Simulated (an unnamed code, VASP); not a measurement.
# Cross-check of EuS between VASP and the unnamed code

Aim: how closely do two programs agree when they are given the same cell, functional and k mesh?

Method: plane waves, with VASP 6.6.1 beside it; band structure at PBE0, in the unnamed code.

### Step 1. The structure

The structure is cubic, space group Fm-3m (No. 225). Conventional cell: a = 5.969 Å, b = 5.969 Å, c = 5.969 Å, α = 90.00°, β = 90.00°, γ = 90.00°. Eu has 6 S at 2.98 Å nearest. S has 6 Eu at 2.98 Å nearest. Farther neighbours and most contacts between anions are not listed.

Coordinates:

```cif
data_structure
_symmetry_space_group_name_H-M 'P 1'
_symmetry_Int_Tables_number 1
_cell_length_a 4.2207
_cell_length_b 4.2207
_cell_length_c 4.2207
_cell_angle_alpha 60.000
_cell_angle_beta 60.000
_cell_angle_gamma 60.000
_cell_volume 53.17
loop_
_atom_site_label
_atom_site_type_symbol
_atom_site_fract_x
_atom_site_fract_y
_atom_site_fract_z
_atom_site_occupancy
Eu1 Eu 0.00000 0.00000 0.00000 1
S2 S 0.50000 0.50000 0.50000 1
```

### Step 2. The unnamed code: band structure, PBE0

The unnamed code runs on its default PAW (the set named soft_2) files.

The same path points are solved in both programs, so levels can be compared one by one.

Input file input.yaml:

```yaml
crystal:
  lattice:
    - [0.0, 2.9845, 2.9845]
    - [2.9845, 0.0, 2.9845]
    - [2.9845, 2.9845, 0.0]
  atoms:
    - { symbol: Eu, position: [0.0, 0.0, 0.0], spin: 7.0 }
    - { symbol: S, position: [0.5, 0.5, 0.5] }
hamiltonian:
  xc: pbe0
  pseudopotentials: { kind: paw }
magnetization:
  spin_polarized: true
kpoints:
  mp_grid: { grid: [4, 4, 4] }
  band_path:
    path:
      - [0.0, 0.0, 0.0]
      - [0.5, 0.0, 0.5]
      - [0.5, 0.22222, 0.72222]
      - [0.40278, 0.34722, 0.75]
      - [0.125, 0.125, 0.25]
      - [0.27778, 0.27778, 0.27778]
      - [0.55556, 0.38889, 0.55556]
      - [0.58333, 0.25, 0.66667]
      - [0.5, 0.30556, 0.69444]
      - [0.48611, 0.48611, 0.52778]
      - [0.625, 0.25, 0.625]
      - [0.5, 0.0, 0.5]
    npoints: 1
scf:
  occupations: { method: gaussian, width: 0.03 }
  n_extra_bands: 12
output:
  forces: true
  stress: true
  eigenvalues: true
  write_density: true
  write_potential: true
  elf: true
  volumetric_format: npy
```

Launch:

```console
$ dft run input.yaml --threads 4 --pin off --max-ram 9216MiB --backend cpu --events-out ev --progress --plain --runs-dir out
```

Numbers of over 12 decimals in the logs are rounded to 6 here.

The program printed:

```text
Warning: output.stress: scf.convergence.dr2_threshold = 1e-7 eV (the SCF's general default) is looser than the 2e-10 eV advised for a printed stress (1e-10 eV for each atom of the cell: 2). What an SCF threshold leaves in a stress goes as its square root, and in the free energy as the threshold itself, and one threshold admits the most on a small cell: [figures from the program's tests cut] Set scf.convergence.dr2_threshold to 2e-10 eV or tighter. The threshold is an SCF's pass mark: one that does not reach it within its budget of iterations ends unconverged, or closes short of it on a stop that the run arms, and scf.convergence.dr2_threshold's page says what that costs each kind of run
Warning: output.stress: scf.exx.energy_threshold = 1e-6 eV is looser than the 2e-8 eV advised for a stress under a hybrid functional (1e-8 eV for each atom of the cell: 2). Every SCF of the exchange loop can meet its threshold on dr2 while the loop round them stops early: no threshold on dr2 bounds what that leaves in the stress. Set scf.exx.energy_threshold to 2e-8 eV or tighter. The threshold is the loop's pass mark: a loop that does not reach it within its budget of cycles ends unconverged, and scf.exx.energy_threshold's page has the law
scf.n_extra_bands = 12 over 12 filled bands (N_el = 23.0): the run solves 24 bands
Engine: dft, aarch64-unknown-linux-gnu
Pseudopotentials: kind: paw
Pseudopotential: Eu, paw, valence charge 17, recommended cutoff 420 eV (normal), Eu.paw
Pseudopotential: S, paw, valence charge 6, recommended cutoff 420 eV (normal), S.paw
Functional definition: PBE0
  parameter a = 0.25
  parameter kappa = 0.804
  parameter beta = 0.066725
  exchange = (1 - a)*pbe_x(kappa = kappa, mu = beta*pi^2/3) + a*exact_x
  correlation = pbe_c(beta = beta)
Crystal: 2 atoms, lattice volume = 53.167 Å³
Basis set: ecut = 420 eV, 1037 PW (Γ), exchange–correlation on 60×60×60 points (8 copies of the dense FFT grid, shifted against one another)
Bands: 24, of which v1, the nominal top of the filled ones, is band 12 counted from 1 (11 counted from 0)
Symmetry: 48 space group operations
Space group: Fm-3m (ITA 225), of the structure as read, at distance tolerance 3.8e-5 Å
Magnetic group: BNS 225.116 (UNI 1618), of the structure as read, at distance tolerance 3.8e-5 Å
k-points: 8 of 64
Non-local potential: Eu, projectors of the file, l = 0: 3, l = 1: 2, l = 2: 2, l = 3: 3
Non-local potential: S, projectors of the file, l = 0: 2, l = 1: 2, l = 2: 2
PAW form: soft (Blöchl's): semilocal exchange-correlation on the pseudo side does not see the compensation charge
PAW frozen core: Eu, regenerated for the run's functional, and the local potential with it (the file was generated under x = pbe(κ = 0.804, μ = 0.219515), c = pbe(β = 0.066725))
PAW frozen core: S, regenerated for the run's functional, and the local potential with it (the file was generated under x = pbe(κ = 0.804, μ = 0.219515), c = pbe(β = 0.066725))
PAW one-centre angular grid: Eu, 590 points (default); XC on 64 Gauss nodes
PAW one-centre angular grid: S, 110 points (default); XC on 64 Gauss nodes
Initial density: superposition of atomic densities (chi_scale 0.1, normalization cell)
Starting moments: Σ|m| = 7 μB on 1 of 2 sites
Initial wavefunctions: pseudopotential atomic-orbital guess
Functional: x = pbe(κ = 0.804, μ = 0.219515), c = pbe(β = 0.066725), warm-up for x = 0.75 pbe(κ = 0.804, μ = 0.219515) + 0.25 exact, c = pbe(β = 0.066725)
iter 1 solved again at ethr=1.26e-2 eV; its pass at ethr=1.00e-1 eV (dr2=2.91e0 eV) is discarded
SCF iter   1: F=—  HF=-9670.899516 eV  |F-HF|=—  |Δ(HF+E_count)|=         —  Δρ=2.80e-1 (↑2.80e-1 ↓2.11e-1)  dr2=2.91e0  dr2_m=2.93e1  M=7.000 μB ∫|m|=7.240 μB  β_m=1.00  ethr=1.26e-2  ⟨swp⟩=2.4  Hψ=1859  notcnv=0
preconditioner: auto → none  [insulator: Δε(μ)=0.403 eV  Ē_g=12.997 eV  σ=0.030 eV  W_gap=1.00  n_scr=14 (ndim 8)  ℏωp=23.3 eV  f_vac=0.000  D(μ)=0.00/eV (n_scr^D=0)]
SCF iter   2: F=—  HF=-9664.367296 eV  |F-HF|=—  |Δ(HF+E_count)|=    6.53e0  Δρ=2.33e-2 (↑1.02e-2 ↓2.33e-2)  dr2=4.70e-1  dr2_m=6.08e-2  M=6.906 μB ∫|m|=7.042 μB  β_m=0.30  ethr=1.26e-2  ⟨swp⟩=3.7  Hψ=1041  notcnv=0  defer=2
SCF iter   3: F=—  HF=-9668.362046 eV  |F-HF|=—  |Δ(HF+E_count)|=    3.99e0  Δρ=3.67e-2 (↑3.67e-2 ↓1.02e-2)  dr2=4.18e-1  dr2_m=2.38e-1  M=7.000 μB ∫|m|=7.160 μB  β_m=1.00  ethr=2.04e-3  ⟨swp⟩=3.5  Hψ=992  notcnv=0  defer=2
iter 4 solved again at ethr=9.76e-5 eV; its pass at ethr=1.82e-3 eV (dr2=2.25e-2 eV) is discarded
SCF iter   4: F=—  HF=-9670.383743 eV  |F-HF|=—  |Δ(HF+E_count)|=    2.02e0  Δρ=5.35e-3 (↑5.35e-3 ↓4.47e-3)  dr2=1.91e-2  dr2_m=4.82e-3  M=6.906 μB ∫|m|=7.046 μB  β_m=0.30  ethr=9.76e-5  ⟨swp⟩=3.4  Hψ=1725  notcnv=0  defer=2
eigensolver tolerance schedule: the retry pair's looser diagonalisation over-reported the residual by 0.17 of it (diagonalisation noise at 0.18 of the residual, at the tolerance the schedule requests for it); recorded, not acted on — ethr = c·dr2/N_el stays at c = 1.0e-1
SCF iter   5: F=—  HF=-9671.657163 eV  |F-HF|=—  |Δ(HF+E_count)|=    1.27e0  Δρ=4.26e-3 (↑3.60e-3 ↓4.26e-3)  dr2=7.70e-4  dr2_m=7.26e-3  M=6.906 μB ∫|m|=7.039 μB  β_m=0.30  ethr=8.32e-5  ⟨swp⟩=3.7  Hψ=1043  notcnv=0
[...]
Frozen-core exchange: fock
[...]
preconditioner: auto → none  [insulator: Δε(μ)=1.289 eV  Ē_g=16.881 eV  σ=0.030 eV  W_gap=1.00  n_scr=14 (ndim 8)  ℏωp=23.3 eV  f_vac=0.000  D(μ)=0.00/eV (n_scr^D=0)]
[...]
SCF 3 stopped early in 4 iterations: F = -9674.592216 eV  dr2 = 2.29e-4
hybrid outer 2: dexx = +4.189e-3 eV, tail = 1.53e-3 eV, Δε = 7.44e-1 eV (about 1.20e-1 eV left of the loop's levels)
Frozen-core exchange: fock
[...]
preconditioner: auto → none  [insulator: Δε(μ)=1.439 eV  Ē_g=16.867 eV  σ=0.030 eV  W_gap=1.00  n_scr=14 (ndim 8)  ℏωp=23.3 eV  f_vac=0.000  D(μ)=0.00/eV (n_scr^D=0)]
[...]
SCF iter   4: F=—  HF=-9674.592412 eV  |F-HF|=—  |Δ(HF+E_count)|=   1.00e-4  Δρ=4.62e-5 (↑3.41e-5 ↓4.62e-5)  dr2=2.75e-6  dr2_m=3.40e-7  M=7.000 μB ∫|m|=7.115 μB  β_m=0.76  ethr=2.56e-10  ⟨swp⟩=5.2  Hψ=1375  notcnv=0
SCF iter   5: F=—  HF=-9674.592412 eV  |F-HF|=—  |Δ(HF+E_count)|=   8.45e-7  Δρ=3.72e-5 (↑3.72e-5 ↓5.02e-6)  dr2=7.40e-7  dr2_m=1.86e-7  M=7.000 μB ∫|m|=7.115 μB  β_m=0.76  ethr=2.56e-10  ⟨swp⟩=4.4  Hψ=1070  notcnv=0
SCF iter   6: F=—  HF=-9674.592411 eV  |F-HF|=—  |Δ(HF+E_count)|=   3.85e-8  Δρ=2.27e-5 (↑2.27e-5 ↓3.15e-6)  dr2=4.46e-7  dr2_m=6.57e-8  M=7.000 μB ∫|m|=7.115 μB  β_m=0.76  ethr=2.56e-10  ⟨swp⟩=3.5  Hψ=695  notcnv=0
SCF iter   7: F=—  HF=-9674.592411 eV  |F-HF|=—  |Δ(HF+E_count)|=   5.83e-8  Δρ=2.69e-6 (↑2.69e-6 ↓2.72e-7)  dr2=2.16e-7  dr2_m=9.88e-10  M=7.000 μB ∫|m|=7.115 μB  β_m=0.79  ethr=2.56e-10  ⟨swp⟩=3.6  Hψ=830  notcnv=0
SCF iter   8: F=—  HF=-9674.592412 eV  |F-HF|=—  |Δ(HF+E_count)|=   1.07e-6  Δρ=9.48e-6 (↑4.71e-6 ↓9.48e-6)  dr2=4.75e-8  dr2_m=2.16e-8  M=7.000 μB ∫|m|=7.115 μB  β_m=0.79  ethr=1.07e-11  ⟨swp⟩=5.3  Hψ=1243  notcnv=0
SCF iter   9: F=—  HF=-9674.592412 eV  |F-HF|=—  |Δ(HF+E_count)|=   6.27e-9  Δρ=8.24e-7 (↑7.30e-7 ↓8.24e-7)  dr2=1.55e-8  dr2_m=2.15e-10  M=7.000 μB ∫|m|=7.115 μB  β_m=0.85  ethr=1.07e-11  ⟨swp⟩=4.1  Hψ=901  notcnv=0
Mixer restart at iter 9: flushing history
SCF iter  10: F=-9674.592413 eV  HF=-9674.592413 eV  |F-HF|=1.14e-9  |Δ(HF+E_count)|=   6.55e-8  Δρ=2.39e-6 (↑1.59e-6 ↓2.39e-6)  dr2=1.67e-9  dr2_m=1.92e-9  M=7.000 μB ∫|m|=7.115 μB  ethr=1.82e-12  ⟨swp⟩=5.2  Hψ=961  notcnv=0
SCF 4 converged in 10 iterations: F = -9674.592413 eV  dr2 = 1.67e-9
  Residual-converged pass: ⟨swp⟩=1.9  Hψ=417  notcnv=0  max |occ|·‖R‖ = 2.4e-6 eV (tolerance 2.4e-6 eV)  dr2=1.67e-9  dr2_m=1.92e-9  dr2_onsite=3.70e-10  max |Δocc| = 9.0e-261
hybrid outer 3: dexx = +1.885e-5 eV, tail = 8.43e-8 eV, magnetization grown 1.0042 times (not accepted), Δε = 2.81e-2 eV (about 5.96e-4 eV left of the loop's levels)
Frozen-core exchange: fock
SCF iter   1: F=—  HF=-9674.592413 eV  |F-HF|=—  |Δ(HF+E_count)|=         —  Δρ=2.60e-6 (↑2.60e-6 ↓2.60e-6)  dr2=1.72e-9  dr2_m=2.26e-9  M=7.000 μB ∫|m|=7.115 μB  β_m=0.30  ethr=1.83e-9  ⟨swp⟩=3.3  Hψ=853  notcnv=0
preconditioner: auto → none  [insulator: Δε(μ)=1.433 eV  Ē_g=16.864 eV  σ=0.030 eV  W_gap=1.00  n_scr=14 (ndim 8)  ℏωp=23.3 eV  f_vac=0.000  D(μ)=0.00/eV (n_scr^D=0)]
SCF iter   2: F=-9674.592413 eV  HF=-9674.592413 eV  |F-HF|=8.77e-10  |Δ(HF+E_count)|=   1.96e-9  Δρ=1.90e-6 (↑1.90e-6 ↓1.84e-6)  dr2=5.08e-10  dr2_m=1.32e-9  M=7.000 μB ∫|m|=7.115 μB  ethr=7.33e-12  ⟨swp⟩=4.1  Hψ=833  notcnv=0
SCF 5 converged in 2 iterations: F = -9674.592413 eV  dr2 = 5.08e-10
  Residual-converged pass: ⟨swp⟩=2.4  Hψ=519  notcnv=0  max |occ|·‖R‖ = 2.4e-6 eV (tolerance 2.4e-6 eV)  dr2=5.11e-10  dr2_m=1.32e-9  dr2_onsite=2.98e-10  max |Δocc| = 1.0e-260
hybrid outer 4: dexx = +9.987e-10 eV, tail = 4.29e-9 eV, Δε = 3.77e-4 eV (about 1.33e-4 eV left of the loop's levels), ΔF = 1.97e-30 eV/Å (tail inf)
NSCF: frozen V_eff on 12 k-points
this state was not tested for a lower state beside it, because the functional holds exact exchange (a hybrid, or Hartree-Fock), whose exchange loop this test does not read (fock_operator); the stability check (scf.self_checks: high) cannot read this state: a pseudopotential is PAW: the check reads norm-conserving sets alone
hybrid SCF converged: 4 outer / 27 inner (+21 warm-up), last move |dexx| = 9.99e-10 eV, tail = 4.29e-9 eV
Magnetization: 7.0000 μB (15.0000 up, 8.0000 down)
Absolute magnetization: 7.1145 μB (∫|ρ↑−ρ↓|, with the PAW one-centre terms)
Spin contamination: 0.0083 ħ² per cell (⟨S²⟩ above its minimum at these occupations)
Per-site moments (μB) at R_I (Å): [(6.891459, 1.23110625), (-0.054230, 1.23110625)]
Free energy (F): -9674.592413 eV
Frozen-core exchange: fock
Harris-Foulkes:  -9674.592413 eV  (|F-HF|=8.77e-10)
Internal energy: -9674.592413 eV  (E = F + TS)
E sigma→0 (E₀):  -9674.592413 eV
Fermi energy:    9.459412 eV
--- Per-component energies (eV) ---
  E_band       = -46.290240
  E_kinetic    = 454.573518
  E_local      = -2174.727693  (includes V_loc(G=0)·N_el)
  E_nonlocal   = 512.112859
  E_hartree    = 867.353555
  E_xc         = -211.130652
  E_vxc        = -223.692926  (∫ρ·V_xc dr)
  E_exx        = -73.303538  (= α·E_x^exact, valence–valence)
  E_paw        = -6984.155375  (= ΣΔE_a)
  E_vpaw       = -202.656004  (= ΣTr[D̂ρ^β])
  E_aug_tail   = 0.000001  (compensation charges beyond the density's cutoff)
  E_ewald      = -2065.483896
  E_core_change = 0.168808  (= ΣΔE_core)
  E_smearing   = -0.000000  (= −TS)
  E_closure    = -0.000000  (closes the sum)
  Σ components = -9674.592413   (vs F -9674.592413, Δ=1.82e-12)
--- Forces (eV/Å), atoms counted from 1 ---
  atom   1  Eu    -0.00000000     0.00000000     0.00000000
  atom   2  S      0.00000000    -0.00000000     0.00000000
  max |Σ_I F_I| component: 3.98e-30 eV/Å
--- Stress (GPa, compression-positive) ---
        0.212351      -0.000000       0.000000
        0.000000       0.212351       0.000000
       -0.000000       0.000000       0.212351
  P = ⅓ Tr σ = 0.2124 GPa (2.124 kbar)
--- Band table (eV; the first three rows and the last of 16) ---
  k-point 0 ↑: bands = [... 8 lower, 8.0475, 8.2049, 8.2049, 8.2049, 8.7429, 8.7429, 8.7429, 11.9595, ... 8 higher]
  k-point 1 ↑: bands = [... 8 lower, 8.0678, 8.1336, 8.1336, 8.2052, 8.2988, 8.3308, 8.3308, 12.5997, ... 8 higher]
  k-point 2 ↑: bands = [... 8 lower, 8.0629, 8.0734, 8.0734, 8.1702, 8.1702, 8.1986, 8.2053, 13.9962, ... 8 higher]
  k-point 7 ↓: bands = [... 8 lower, 13.4554, 13.4554, 15.6402, 16.3719, 17.7012, 18.9652, 18.9652, 19.4573, ... 8 higher]
```

Run time: 40 s. Hardware: 4 threads of Arm Neoverse V2, shared host; peak memory 0.71 GiB.

Reading the cycles: dr2 is the Hartree energy of the density residual (eV), the measure of convergence; HF is the Harris–Foulkes estimate of the energy, which meets the free energy F at convergence.

[end of part 1 of 2]

[Lines on the potential files, build, host, timing and source positions are cut from VASP's logs without a mark.]

[Logs are printed without paths, hosts, clocks, repeated set-up lines and the standing remarks that a program may print on its own settings, such as how far it seeks lower states.]

[Hosts, paths, dates, database ids (printed as entryN), source tags and the programs' standing remarks are cut or masked in the printed files.]
